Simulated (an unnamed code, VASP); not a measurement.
# Cross-check of MoS2 between VASP and the unnamed code

Aim: how closely do two programs agree when they are given the same cell, functional and k mesh?

Main program and level: unnamed code; plane waves, with VASP 6.6.1 beside it; band structure at LDA.

The database entry behind the starting cell differs from later determinations by our own check (about 0.3 % long), so it need not match the best structure at ambient conditions.

## (1) Starting point

Symmetry: P6_3/mmc, No. 194, hexagonal system. Conventional cell: a = 3.169 Å, b = 3.169 Å, c = 12.324 Å, α = 90.00°, β = 90.00°, γ = 120.00°. Nearest to Mo lie 6 S at 2.39 Å. Nearest to S lie 3 Mo at 2.39 Å. Farther neighbours and most contacts between anions are not listed.

Coordinates:

```
Mo S
1.0
     3.16900    0.00000    0.00000
    -1.58450    2.74443    0.00000
     0.00000    0.00000   12.32400
Mo S
2 4
Direct
  0.33333 0.66667 0.25000
  0.66667 0.33333 0.75000
  0.33333 0.66667 0.62478
  0.66667 0.33333 0.12478
  0.33333 0.66667 0.87522
  0.66667 0.33333 0.37522
```

## (2) VASP: band structure, LDA

Levels along a path test the potential and the projectors away from the mesh points.

Lines of VASP's logs that name or quote its potential files are left out.

INCAR

```
SYSTEM = MoS2
PREC = Accurate
ENCUT = 370
EDIFF = 1E-08
NELM = 100
ISMEAR = 0
SIGMA = 0.01
LREAL = .FALSE.
ALGO = Normal
GGA = CA
NBANDS = 32
LASPH = .TRUE.
LORBIT = 11
LWAVE = .TRUE.
LCHARG = .FALSE.
```

POSCAR

```
MoS2
1.0
    3.1690000000      0.0000000000      0.0000000000
   -1.5845000000      2.7444345046      0.0000000000
    0.0000000000      0.0000000000     12.3240000000
Mo S
2 4
Direct
    0.3333333333      0.6666666667      0.2500000000
    0.6666666667      0.3333333333      0.7500000000
    0.3333333333      0.6666666667      0.6247813319
    0.6666666667      0.3333333333      0.1247813319
    0.3333333333      0.6666666667      0.8752186681
    0.6666666667      0.3333333333      0.3752186681
```

KPOINTS

```
Automatic mesh
0
Gamma
3 3 1
0 0 0
```

KPOINTS_OPT

```
Line mode
12
Line-mode
Reciprocal
  0.00000000   0.00000000   0.00000000 GAMMA
  0.50000000   0.00000000   0.00000000 M

  0.50000000   0.00000000   0.00000000 M
  0.33333333   0.33333333   0.00000000 K

  0.33333333   0.33333333   0.00000000 K
  0.00000000   0.00000000   0.00000000 GAMMA

  0.00000000   0.00000000   0.00000000 GAMMA
  0.00000000   0.00000000   0.50000000 A

  0.00000000   0.00000000   0.50000000 A
  0.50000000   0.00000000   0.50000000 L

  0.50000000   0.00000000   0.50000000 L
  0.33333333   0.33333333   0.50000000 H

  0.33333333   0.33333333   0.50000000 H
  0.00000000   0.00000000   0.50000000 A

  0.50000000   0.00000000   0.50000000 L
  0.50000000   0.00000000   0.00000000 M

  0.33333333   0.33333333   0.00000000 K
  0.33333333   0.33333333   0.50000000 H
```

The projector-augmented-wave data sets are Mo_sv_GW and S_GW (LDA family, release 64).

Launch:

```console
$ mpirun -np 4 vasp_std
```

Numbers of over 12 decimals in the logs are rounded to 6 here.

The program printed:

```text
[banner, memory and clock lines left out]
running    4 mpi-ranks, on    1 nodes
 distrk:  each k-point on    4 cores,    1 groups
 distr:  one band on    1 cores,    4 groups

 POSCAR found type information on POSCAR MoS
 POSCAR found :  2 types and       6 ions
 LDA part: xc-table for (Slater(with rela. corr.)+CA(PZ))
 , standard interpolation
 POSCAR, INCAR and KPOINTS ok, starting setup
 FFT: planning ... GRIDC
 FFT: planning ... GRID_SOFT
 FFT: planning ... GRID
 WAVECAR not read
 entering main loop
       N       E                     dE             d eps       ncg     rms          rms(c)
DAV:   1     0.360694574291E+03    0.36069E+03   -0.24676E+04   224   0.123E+03
DAV:   2    -0.242624264336E+02   -0.38496E+03   -0.37621E+03   288   0.499E+02
DAV:   3    -0.558798739043E+02   -0.31617E+02   -0.31446E+02   296   0.125E+02
DAV:   4    -0.571165406566E+02   -0.12367E+01   -0.12351E+01   304   0.280E+01
DAV:   5    -0.571994383275E+02   -0.82898E-01   -0.82877E-01   336   0.606E+00    0.146E+01
DAV:   6    -0.522123830797E+02    0.49871E+01   -0.49347E+01   320   0.465E+01    0.748E+00
DAV:   7    -0.506062641040E+02    0.16061E+01   -0.10442E+01   328   0.233E+01    0.417E+00
DAV:   8    -0.505129843948E+02    0.93280E-01   -0.73197E-01   280   0.549E+00    0.108E+00
DAV:   9    -0.505136088587E+02   -0.62446E-03   -0.88489E-02   328   0.159E+00    0.449E-01
DAV:  10    -0.505110303279E+02    0.25785E-02   -0.15392E-02   336   0.110E+00    0.168E-01
DAV:  11    -0.505109843788E+02    0.45949E-04   -0.20850E-03   328   0.378E-01    0.665E-02
DAV:  12    -0.505108772901E+02    0.10709E-03   -0.40907E-04   328   0.141E-01    0.985E-03
DAV:  13    -0.505108811883E+02   -0.38982E-05   -0.43984E-05   296   0.317E-02    0.709E-03
DAV:  14    -0.505108808438E+02    0.34450E-06   -0.30153E-06   312   0.131E-02    0.173E-03
DAV:  15    -0.505108808152E+02    0.28622E-07   -0.30445E-07   264   0.440E-03    0.868E-04
DAV:  16    -0.505108808098E+02    0.53988E-08   -0.35943E-08   216   0.117E-03
   1 F= -.50510881E+02 E0= -.50510881E+02  d E =-.183038E-54
 Start KPOINTS_OPT (optional k-point list driver)
k-point batch [1-3\108]
       N       E                     dE             ncg
DAV:   1     0.162761309838E+02   -0.13559E+03      216
DAV:   2    -0.133687978952E+04   -0.13532E+04      288
DAV:   3    -0.145089209280E+04   -0.11401E+03      304
DAV:   4    -0.145655078757E+04   -0.56587E+01      304
DAV:   5    -0.145694562473E+04   -0.39484E+00      320
DAV:   6    -0.145697938744E+04   -0.33763E-01      312
DAV:   7    -0.145698428883E+04   -0.49014E-02      328
DAV:   8    -0.145698489157E+04   -0.60273E-03      312
DAV:   9    -0.145698499527E+04   -0.10370E-03      320
DAV:  10    -0.145698501000E+04   -0.14734E-04      304
DAV:  11    -0.145698501213E+04   -0.21306E-05      248
DAV:  12    -0.145698501243E+04   -0.29538E-06      184
DAV:  13    -0.145698501248E+04   -0.52518E-07      160
DAV:  14    -0.145698501249E+04   -0.81889E-08      160
[...]
k-point batch [106-108\108]
       N       E                     dE             ncg
DAV:   1    -0.335012388085E+03   -0.59625E+04      224
DAV:   2    -0.141576528063E+04   -0.10808E+04      288
DAV:   3    -0.150666112376E+04   -0.90896E+02      272
DAV:   4    -0.151177112196E+04   -0.51100E+01      320
DAV:   5    -0.151197239192E+04   -0.20127E+00      312
DAV:   6    -0.151198718735E+04   -0.14795E-01      336
DAV:   7    -0.151198825936E+04   -0.10720E-02      288
DAV:   8    -0.151198833400E+04   -0.74644E-04      336
DAV:   9    -0.151198833886E+04   -0.48647E-05      312
DAV:  10    -0.151198833920E+04   -0.33271E-06      280
DAV:  11    -0.151198833922E+04   -0.23780E-07      192
DAV:  12    -0.151198833922E+04   -0.12258E-08      168
 writing wavefunctions
```

From OUTCAR (step 2):

```text
ion  position               nearest neighbor table
   1  0.333  0.667  0.250-   4 2.39   6 2.39   4 2.39   6 2.39   4 2.39   6 2.39
   2  0.667  0.333  0.750-   3 2.39   5 2.39   3 2.39   5 2.39   3 2.39   5 2.39
   3  0.333  0.667  0.625-   2 2.39   2 2.39   2 2.39
   4  0.667  0.333  0.125-   1 2.39   1 2.39   1 2.39
   5  0.333  0.667  0.875-   2 2.39   2 2.39   2 2.39
   6  0.667  0.333  0.375-   1 2.39   1 2.39   1 2.39

  LATTYP: Found a hexagonal cell.
 ALAT       =     3.1690000000
 C/A-ratio  =     3.8889239508

 Subroutine GETGRP returns: Found 24 space group operations
 (whereof 12 operations were pure point group operations)

The static configuration has the point symmetry D_3d.
 The point group associated with its full space group is D_6h.

 Found      3 irreducible k-points:

   k-points           NKPTS =      3   k-points in BZ     NKDIM =      3   number of bands    NBANDS=     32

   dimension x,y,z NGX =    20 NGY =   20 NGZ =   80
   dimension x,y,z NGXF=    40 NGYF=   40 NGZF=  160

   ENCUT  =  370.0 eV  27.19 Ry    5.21 a.u.   4.97  4.97 19.33*2*pi/ulx,y,z

   NELECT =      52.0000    total number of electrons

 k-points in reciprocal lattice and weights: Automatic mesh
   0.00000000  0.00000000  0.00000000       0.111
   0.33333333 -0.00000000  0.00000000       0.667
   0.33333333  0.33333333  0.00000000       0.222

 average (electrostatic) potential at core
       1 -98.5214       2 -98.5214       3 -87.9934       4 -87.9934       5 -87.9934
       6 -87.9934

 E-fermi :   7.4341

 k-point     1 :       0.0000    0.0000    0.0000
  band No.  band energies     occupation
    ...
     22       5.0384      2.00000
     23       5.0384      2.00000
     24       6.0877      2.00000
     25       6.1404      2.00000
     26       7.3252      2.00000
     27       9.3610      0.00000
     28       9.3696      0.00000
     29       9.3801      0.00000
     30       9.3857      0.00000
     31       9.6136      0.00000
    ...

 k-point     2 :       0.3333   -0.0000    0.0000
  band No.  band energies     occupation
    ...
     22       5.1171      2.00000
     23       5.2271      2.00000
     24       5.2618      2.00000
     25       5.4669      2.00000
     26       5.7232      2.00000
     27       8.6816      0.00000
     28       8.8124      0.00000
     29       8.9633      0.00000
     30       9.4172      0.00000
     31       9.7207      0.00000
    ...

 k-point     3 :       0.3333    0.3333    0.0000
  band No.  band energies     occupation
    ...
     22       3.4546      2.00000
     23       4.5984      2.00000
     24       4.5984      2.00000
     25       6.5152      2.00000
     26       6.6749      2.00000
     27       8.2604      0.00000
     28       8.2604      0.00000
     29       9.1144      0.00000
     30      10.1871      0.00000
     31      10.2070      0.00000
    ...

  Total       -2.8246462     -2.8246462     -1.2652200      0.0000000      0.0000000      0.0000000
  in kB      -42.2228791    -42.2228791    -18.9125393      0.0000000      0.0000000      0.0000000
  external PRESSURE =     -34.4527658 kB  Pullay stress =       0.0000000 kB

  energy-cutoff  :      370.00
  volume of cell :      107.18
      direct lattice vectors                 reciprocal lattice vectors
     3.169000000  0.000000000  0.000000000     0.315556958  0.182186895  0.000000000
    -1.584500000  2.744434505  0.000000000     0.000000000  0.364373789  0.000000000
     0.000000000  0.000000000 12.324000000     0.000000000  0.000000000  0.081142486

 POSITION                                       TOTAL-FORCE (eV/Angst)
 -----------------------------------------------------------------------------------
     -0.00000      1.82962      3.08100        -0.000000     -0.000000      0.000000
      1.58450      0.91481      9.24300         0.000000      0.000000      0.000000
     -0.00000      1.82962      7.69981        -0.000000      0.000000      0.254266
      1.58450      0.91481      1.53781         0.000000     -0.000000      0.254266
     -0.00000      1.82962     10.78619        -0.000000      0.000000     -0.254266
      1.58450      0.91481      4.62419         0.000000     -0.000000     -0.254266
 -----------------------------------------------------------------------------------
    total drift:                               -0.000000      0.000000     -0.000000

  FREE ENERGIE OF THE ION-ELECTRON SYSTEM (eV)
  ---------------------------------------------------
  free  energy   TOTEN  =       -50.5108808098 eV

  energy  without entropy=      -50.5108808098  energy(sigma->0) =      -50.51088081

 total charge
# of ion       s       p       d       f       tot
--------------------------------------------------
    1        2.104   6.047   3.088   0.030  11.269
    2        2.104   6.047   3.088   0.030  11.269
    3        1.351   2.293   0.072   0.000   3.716
    4        1.351   2.293   0.072   0.000   3.716
    5        1.351   2.293   0.072   0.000   3.716
    6        1.351   2.293   0.072   0.000   3.716
--------------------------------------------------
tot          9.612  21.265   6.465   0.060  37.402
```

This run has no spin polarisation, although Mo can carry a moment.

(Continued in part 2 of 2.)

[Lines on the potential files, build, host, timing and source positions are cut from VASP's logs without a mark.]

[Logs are printed without paths, hosts, clocks, repeated set-up lines and the standing remarks that a program may print on its own settings, such as how far it seeks lower states.]

[Hosts, paths, dates, database ids (printed as entryN), source tags and the programs' standing remarks are cut or masked in the printed files.]
